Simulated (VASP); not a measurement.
# Ba2CoWO6 (Fm-3m) in VASP: a series of runs

Ba2CoWO6 is run at these levels: PBEsol; tasks: single point.

All numbers are computed with VASP 6.6.1; they aren't measurements. Logs are shortened: lines on timing, memory, paths and dates and some standing lists are left out, and cuts for length are marked.

## (1) The cell of the first run

Symmetry: Fm-3m, No. 225, cubic system. The conventional cell has a = 7.935 Å, b = 7.935 Å, c = 7.935 Å, α = 90.00°, β = 90.00°, γ = 90.00°. Ba (site symmetry -43m) has 12 O at 2.81 Å and 4 Co at 3.44 Å and 4 W at 3.44 Å within 3.7 Å. Co (site symmetry m-3m) has 6 O at 2.04 Å within 2.7 Å. W (site symmetry m-3m) has 6 O at 1.92 Å within 2.6 Å. O (site symmetry 4mm) has 1 W at 1.92 Å and 1 Co at 2.04 Å within 2.6 Å.

## (2) Single point, PBEsol, collinear spin, ferromagnetic start (12.49 Å³/atom)

Input file INCAR:

```
PREC = Accurate
ENCUT = 520
EDIFF = 1E-6
ISMEAR = 0
SIGMA = 0.1
LREAL = F
LASPH = T
NELM = 150
ALGO = Normal
ISIF = 2
LWAVE = F
LCHARG = F
ISPIN = 2
MAGMOM = 0 0 2.77 0 0 0 0 0 0 0
LORBIT = 11
LMAXMIX = 4
GGA = PS
NBANDS = 54
```

Input file KPOINTS:

```
Automatic mesh
0
Gamma
  8 8 8
```

Input file POSCAR:

```
Ba2CoWO6
1.0
    0.0000000000      3.9675104520      3.9675104520
    3.9675104520      0.0000000000      3.9675104520
    3.9675104520      3.9675104520      0.0000000000
Ba Co W O
2 1 1 6
Direct
    0.2500000000      0.2500000000      0.2500000000
    0.7500000000      0.7500000000      0.7500000000
    0.0000000000      0.0000000000      0.0000000000
    0.5000000000      0.5000000000      0.5000000000
    0.7423950999      0.2576049001      0.2576049001
    0.2576049001      0.7423950999      0.2576049001
    0.2576049001      0.7423950999      0.7423950999
    0.7423950999      0.2576049001      0.7423950999
    0.2576049001      0.2576049001      0.7423950999
    0.7423950999      0.7423950999      0.2576049001
```

Potentials or basis: VASP PAW PBE potentials, release 64 (Ba_sv, Co, W_sv, O).

The run is started by

```
> cat potpaw_PBE.64/Ba_sv/POTCAR potpaw_PBE.64/Co/POTCAR potpaw_PBE.64/W_sv/POTCAR potpaw_PBE.64/O/POTCAR > POTCAR
> mpirun -np 1 vasp_std > vasp.out
```

OUTCAR:

```text
PREC = Accurate
   ENCUT = 520
   EDIFF = 1E-6
   ISMEAR = 0
   LREAL = F
   LASPH = T
   NELM = 150
   ISIF = 2
   ISPIN = 2
   LORBIT = 11
   GGA = PS

 ion  position               nearest neighbor table
   1  0.250  0.250  0.250-   5 2.81   6 2.81   9 2.81   7 2.81   8 2.81   9 2.81   6 2.81   7 2.81
                            10 2.81   5 2.81   8 2.81  10 2.81   3 3.44   4 3.44   3 3.44   3 3.44
   2  0.750  0.750  0.750-   7 2.81   8 2.81  10 2.81   5 2.81   8 2.81   9 2.81   5 2.81   6 2.81
                            10 2.81   6 2.81   7 2.81   9 2.81   4 3.44   3 3.44   4 3.44   4 3.44
   3  0.000  0.000  0.000-   5 2.04   6 2.04   7 2.04   8 2.04   9 2.04  10 2.04   1 3.44   2 3.44
                             2 3.44   2 3.44   2 3.44   1 3.44   1 3.44   1 3.44
   4  0.500  0.500  0.500-   5 1.92   6 1.92   7 1.92   8 1.92   9 1.92  10 1.92   1 3.44   2 3.44
                             1 3.44   1 3.44   1 3.44   2 3.44   2 3.44   2 3.44
   5  0.742  0.258  0.258-   4 1.92   3 2.04   1 2.81   1 2.81   2 2.81   2 2.81
   6  0.258  0.742  0.258-   4 1.92   3 2.04   1 2.81   1 2.81   2 2.81   2 2.81
   7  0.258  0.742  0.742-   4 1.92   3 2.04   2 2.81   1 2.81   1 2.81   2 2.81
   8  0.742  0.258  0.742-   4 1.92   3 2.04   2 2.81   1 2.81   1 2.81   2 2.81
   9  0.258  0.258  0.742-   4 1.92   3 2.04   1 2.81   1 2.81   2 2.81   2 2.81
  10  0.742  0.742  0.258-   4 1.92   3 2.04   2 2.81   1 2.81   1 2.81   2 2.81

  LATTYP: Found a face centered cubic cell.
 ALAT       =     7.9350209040

  Lattice vectors:

 A1 = (   0.0000000000,   3.9675104520,   3.9675104520)
 A2 = (   3.9675104520,   0.0000000000,   3.9675104520)
 A3 = (   3.9675104520,   3.9675104520,   0.0000000000)

Analysis of symmetry for initial positions (statically):
=====================================================================
 Subroutine PRICEL returns:
 Original cell was already a primitive cell.

 Routine SETGRP: Setting up the symmetry group for a
 face centered cubic supercell.

 Subroutine GETGRP returns: Found 48 space group operations
 (whereof 48 operations were pure point group operations)
 out of a pool of 48 trial point group operations.

The static configuration has the point symmetry O_h .

Analysis of symmetry for dynamics (positions and initial velocities):
=====================================================================
 Subroutine PRICEL returns:
 Original cell was already a primitive cell.

 Routine SETGRP: Setting up the symmetry group for a
 face centered cubic supercell.

 Subroutine GETGRP returns: Found 48 space group operations
 (whereof 48 operations were pure point group operations)
 out of a pool of 48 trial point group operations.

The dynamic configuration has the point symmetry O_h .

Analysis of structural, dynamic, and magnetic symmetry:
=====================================================================
 Subroutine PRICEL returns:
 Original cell was already a primitive cell.

 Routine SETGRP: Setting up the symmetry group for a
 face centered cubic supercell.

 Subroutine GETGRP returns: Found 48 space group operations
 (whereof 48 operations were pure point group operations)
 out of a pool of 48 trial point group operations.

The overall configuration has the point symmetry O_h .

 Subroutine INISYM returns: Found 48 space group operations
 (whereof 48 operations are pure point group operations),
 and found     1 'primitive' translations

----------------------------------------------------------------------------------------

                                     Primitive cell

  volume of cell :     124.9063

  direct lattice vectors                    reciprocal lattice vectors
     0.000000000  3.967510452  3.967510452    -0.126023613  0.126023613  0.126023613
     3.967510452  0.000000000  3.967510452     0.126023613 -0.126023613  0.126023613
     3.967510452  3.967510452  0.000000000     0.126023613  0.126023613 -0.126023613

  length of vectors
     5.610907090  5.610907090  5.610907090     0.218279300  0.218279300  0.218279300

  position of ions in fractional coordinates (direct lattice)
     0.250000000  0.250000000  0.250000000
     0.750000000  0.750000000  0.750000000
     0.000000000  0.000000000  0.000000000
     0.500000000  0.500000000  0.500000000
     0.742395100  0.257604900  0.257604900
     0.257604900  0.742395100  0.257604900
     0.257604900  0.742395100  0.742395100
     0.742395100  0.257604900  0.742395100
     0.257604900  0.257604900  0.742395100
     0.742395100  0.742395100  0.257604900

  ion indices of the primitive-cell ions
   primitive index   ion index
                 1           1
                 2           2
                 3           3
                 4           4
                 5           5
                 6           6
                 7           7
                 8           8
                 9           9
                10          10

[... 81 lines left out ...]
   GGA     = PS    functional components
   LHFCALC =     F    Hartree Fock is set to
   AEXX    =    0.0000 exact exchange contribution
   IVDW    =     0    specifies the selected vdW correction
   LEPSILON=     F    determine dielectric tensor
   LRPA    =     F    only Hartree local field effects (RPA)
 spin polarized calculation
 Gauss-broadening in eV      SIGMA  =   0.10
  energy-cutoff  :      520.00
  volume of cell :      124.91
 maximum number of plane-waves:      3383
 NGX is ok and might be reduce to    42
   NGX = 21   NGY = 21   NGZ = 21

 number of electron      78.9999993 magnetization       3.0001035

 Free energy of the ion-electron system (eV)
  ---------------------------------------------------
  ext. energy  EPLUGINS =         0.00000000
  ---------------------------------------------------
  free energy    TOTEN  =       -80.35941664 eV

  energy without entropy =      -80.33301894  energy(sigma->0) =      -80.34621779

 E-fermi :   5.6854     XC(G=0): -11.7820

 val. band max:        5.6746594613   @ k =   0.5000   0.2500   0.1250
 cond. band min:       5.6892042921   @ k =  -0.3750   0.2500   0.0000
 fundamental gap:      0.0145448307
 Fermi energy:         5.6854386950

 spin component 1

 k-point     1 :       0.0000    0.0000    0.0000
  band No.  band energies     occupation
      1     -70.1885      1.00000
      2     -34.4793      1.00000
      3     -34.4793      1.00000
      4     -34.4793      1.00000
      5     -20.9050      1.00000
      6     -20.5854      1.00000
[... 1285 lines left out ...]
     50      12.2445      0.00000
     51      12.5964      0.00000

 [... further k-points ...]

 spin component 2

 k-point     1 :       0.0000    0.0000    0.0000
  band No.  band energies     occupation
      1     -70.2065      1.00000
      2     -34.5034      1.00000
      3     -34.5034      1.00000
      4     -34.5034      1.00000
      5     -20.9056      1.00000
      6     -20.5883      1.00000
[... 1285 lines left out ...]
     50      12.2842      0.00000
     51      12.6673      0.00000

 [... further k-points ...]

 [bands above 51 left out]

------------------------ aborting loop because EDIFF is reached ----------------------------------------

  FORCE on cell =-STRESS in cart. coord.  units (eV):
  Direction    XX          YY          ZZ          XY          YZ          ZX
  --------------------------------------------------------------------------------------
  -------------------------------------------------------------------------------------
  Total        5.7775693      5.7775693      5.7775693      0.0000000      0.0000000      0.0000000
  in kB       74.1090950     74.1090950     74.1090950      0.0000000      0.0000000      0.0000000
  external PRESSURE =      74.1090950 kB  Pullay stress =       0.0000000 kB

 VOLUME and BASIS-vectors are now :
 -----------------------------------------------------------------------------
  energy-cutoff  :      520.00
  volume of cell :      124.91
      direct lattice vectors                 reciprocal lattice vectors
     0.000000000  3.967510452  3.967510452    -0.126023613  0.126023613  0.126023613
     3.967510452  0.000000000  3.967510452     0.126023613 -0.126023613  0.126023613
     3.967510452  3.967510452  0.000000000     0.126023613  0.126023613 -0.126023613

 POSITION                                       TOTAL-FORCE (eV/Angst)
 -----------------------------------------------------------------------------------
      1.98376      1.98376      1.98376         0.000000     -0.000000      0.000000
      5.95127      5.95127      5.95127         0.000000      0.000000     -0.000000
      0.00000      0.00000      0.00000         0.000000      0.000000     -0.000000
      3.96751      3.96751      3.96751         0.000000      0.000000      0.000000
      2.04410      3.96751      3.96751        -0.155911      0.000000      0.000000
      3.96751      2.04410      3.96751         0.000000     -0.155911      0.000000
      5.89092      3.96751      3.96751         0.155911      0.000000      0.000000
      3.96751      5.89092      3.96751         0.000000      0.155911      0.000000
      3.96751      3.96751      2.04410         0.000000      0.000000     -0.155911
      3.96751      3.96751      5.89092         0.000000      0.000000      0.155911
 -----------------------------------------------------------------------------------
    total drift:                                0.000000      0.000000      0.000000

  FREE ENERGIE OF THE ION-ELECTRON SYSTEM (eV)
  ---------------------------------------------------
  free  energy   TOTEN  =       -80.3594166411 eV

  energy  without entropy=      -80.3330189449  energy(sigma->0) =      -80.34621779

 total charge

# of ion       s       p       d       tot
------------------------------------------
    1        2.003   5.635   0.348   7.986
    2        2.003   5.635   0.348   7.986
    3        0.321   0.444   7.123   7.889
    4        2.407   6.570   3.107  12.084
    5        1.560   3.472   0.000   5.032
    6        1.560   3.472   0.000   5.032
    7        1.560   3.472   0.000   5.032
    8        1.560   3.472   0.000   5.032
    9        1.560   3.472   0.000   5.032
   10        1.560   3.472   0.000   5.032
--------------------------------------------------
tot         16.091  39.117  10.927  66.135

 magnetization (x)

# of ion       s       p       d       tot
------------------------------------------
    1       -0.000  -0.000  -0.005  -0.006
    2       -0.000  -0.000  -0.005  -0.006
    3        0.008   0.009   2.564   2.581
    4        0.010   0.017  -0.049  -0.022
    5        0.008   0.065   0.000   0.072
    6        0.008   0.065   0.000   0.072
    7        0.008   0.065   0.000   0.072
    8        0.008   0.065   0.000   0.072
    9        0.008   0.065   0.000   0.072
   10        0.008   0.065   0.000   0.072
--------------------------------------------------
tot          0.063   0.414   2.505   2.982
```

Wall time 20 min (1 thread of Intel Xeon 8259CL, shared host); peak memory 0.53 GiB.

What came out:

* Free energy: -80.3594 eV
* Pressure: 7.4 GPa
* Largest force: 0.156 eV/Å
* Band gap on the k mesh: zero (filled and empty bands overlap)
* Net moment: 3.00 μB per cell
* Site moments: Ba -0.01; Co +2.58; W -0.02; O +0.07 μB
* Valence electrons inside the program's atomic spheres: Ba 7.99; Co 7.89; W 12.08; O 5.03

Forces on the atoms (eV/Å):
```
Ba   0.000  0.000  0.000
Ba   0.000  0.000  0.000
Co   0.000  0.000  0.000
W    0.000  0.000  0.000
O   -0.156  0.000  0.000
O    0.000 -0.156  0.000
O    0.156  0.000  0.000
O    0.000  0.156  0.000
O    0.000  0.000 -0.156
O    0.000  0.000  0.156
```

Levels at points of the mesh, in eV from the Fermi level:
Spin up:
```tsv
k point	band 39	band 40	band 41	band 42	band 43	band 44
(0.00, 0.00, 0.00)	-2.00	-1.69	-1.69	1.76	1.76	1.76
(0.50, 0.00, 0.00)	-1.84	-0.33	-0.33	1.71	1.73	1.73
(0.50, 0.50, 0.00)	-1.52	-1.52	-1.38	1.45	2.34	2.34
```
Spin down:
| k point | band 36 | band 37 | band 38 | band 39 | band 40 | band 41 |
| --- | --- | --- | --- | --- | --- | --- |
| (0.00, 0.00, 0.00) | -1.88 | -0.90 | -0.90 | -0.90 | 1.18 | 1.18 |
| (0.50, 0.00, 0.00) | -2.36 | -0.07 | -0.04 | -0.04 | 1.70 | 1.72 |
| (0.50, 0.50, 0.00) | -1.98 | -0.81 | 0.20 | 0.20 | 1.19 | 1.49 |

Caveat: the cell stands under pressure; the PAW data sets were made with another functional, which shifts forces and pressure a little; spin-orbit coupling is left out, which moves the levels of the heavy elements; a cell with one magnetic atom can't hold antiferromagnetic order, which such compounds often take; semilocal functionals often make such compounds metallic where correlation or magnetic order opens a gap, which also shifts bond lengths.

## (3) Single point, PBEsol, collinear spin, ferromagnetic start (11.72 Å³/atom)

This run uses another cell than the first one, of 11.72 Å³/atom.

Input file INCAR:

```
PREC     = Accurate       # precision mode
ENCUT    = 520            # plane-wave cutoff, eV
EDIFF    = 1E-6           # SCF threshold, eV
ISMEAR   = 0              # smearing method
SIGMA    = 0.1            # smearing width, eV
LREAL    = F              # projectors in reciprocal space
LASPH    = T              # aspherical terms in the spheres
NELM     = 150            # most SCF steps
ALGO     = Normal         # electronic algorithm
ISIF     = 2              # what is computed and relaxed
LWAVE    = F              # write WAVECAR
LCHARG   = T              # write CHGCAR
ISPIN    = 2              # spin polarisation
MAGMOM   = 0 0 2.77 0 0 0 0 0 0 0 # initial moments
LORBIT   = 11             # projections on sites
LMAXMIX  = 4              # l up to which the mixer works
GGA      = PS             # functional
LELF     = T              # ELF
LVHAR    = T            
NBANDS   = 54             # bands
```

Input file KPOINTS:

```
regular mesh
0
Gamma
  8 8 8
```

Input file POSCAR:

```
Ba2CoWO6
1.0
    0.0000000000      3.8839590310      3.8839590310
    3.8839590310      0.0000000000      3.8839590310
    3.8839590310      3.8839590310      0.0000000000
Ba Co W O
2 1 1 6
Direct
    0.2500000000      0.2500000000      0.2500000000
    0.7500000000      0.7500000000      0.7500000000
    0.0000000000      0.0000000000      0.0000000000
    0.5000000000      0.5000000000      0.5000000000
    0.7449625238      0.2550374762      0.2550374762
    0.2550374762      0.7449625238      0.2550374762
    0.2550374762      0.7449625238      0.7449625238
    0.7449625238      0.2550374762      0.7449625238
    0.2550374762      0.2550374762      0.7449625238
    0.7449625238      0.7449625238      0.2550374762
```

Potentials or basis: VASP PAW PBE potentials, release 64 (Ba_sv, Co, W_sv, O).

The run is started by

```
> cat potpaw_PBE.64/Ba_sv/POTCAR potpaw_PBE.64/Co/POTCAR potpaw_PBE.64/W_sv/POTCAR potpaw_PBE.64/O/POTCAR > POTCAR
> mpirun -np 1 vasp_std > vasp.out
```

Wall time 16 min (1 thread of Intel Xeon 8259CL, shared host); peak memory 0.51 GiB.

Results (log left out):

```
Free energy                                           : -79.6901 eV
Pressure                                              : 16.6 GPa
Largest force                                         : 0.717 eV/Å
Band gap on the k mesh                                : zero (filled and empty bands overlap)
Net moment                                            : 1.00 μB per cell
Site moments                                          : Ba -0.00; Co +0.96; W +0.02; O +0.01 μB
Valence electrons inside the program's atomic spheres : Ba 8.05; Co 8.16; W 12.21; O 5.05
```

Forces in eV/Å, atoms in the order of the input:
```
Ba   0.000  0.000  0.000
Ba   0.000  0.000  0.000
Co   0.000  0.000  0.000
W    0.000  0.000  0.000
O   -0.717  0.000  0.000
O    0.000 -0.717  0.000
O    0.717  0.000  0.000
O    0.000  0.717  0.000
O    0.000  0.000 -0.717
O    0.000  0.000  0.717
```

Levels at points of the mesh, in eV from the Fermi level:
Spin up:
```csv
k point,band 38,band 39,band 40,band 41,band 42,band 43
"(0.00, 0.00, 0.00)",-1.89,-1.89,-0.69,-0.69,1.72,1.72
"(0.50, 0.00, 0.00)",-0.98,-0.98,0.53,0.53,1.46,1.46
"(0.50, 0.50, 0.00)",-0.71,-0.71,-0.68,-0.34,1.35,2.15
```
Spin down:
```
           k point  band 35  band 36  band 37  band 38  band 39  band 40  band 41  band 42  band 43  band 44
(0.00, 0.00, 0.00)    -2.35    -2.35    -1.40    -1.40    -1.40     0.70     0.71     1.85     1.85     1.85
(0.50, 0.00, 0.00)    -3.06    -2.89    -0.47    -0.43    -0.43     1.46     1.46     1.47     1.76     1.76
(0.50, 0.50, 0.00)    -3.15    -2.45    -1.30    -0.17    -0.17     0.72     1.07     1.47     2.15     2.15
```

Caveat: the cell stands under pressure; the PAW data sets were made with another functional, which shifts forces and pressure a little; spin-orbit coupling is left out, which moves the levels of the heavy elements; a cell with one magnetic atom can't hold antiferromagnetic order, which such compounds often take; semilocal functionals often make such compounds metallic where correlation or magnetic order opens a gap, which also shifts bond lengths. With open d or f shells a metallic result of PBEsol can be an artefact of self-interaction; +U or a hybrid may open a gap.

The gap in the log of VASP goes by the Fermi energy; the results here count the filled bands.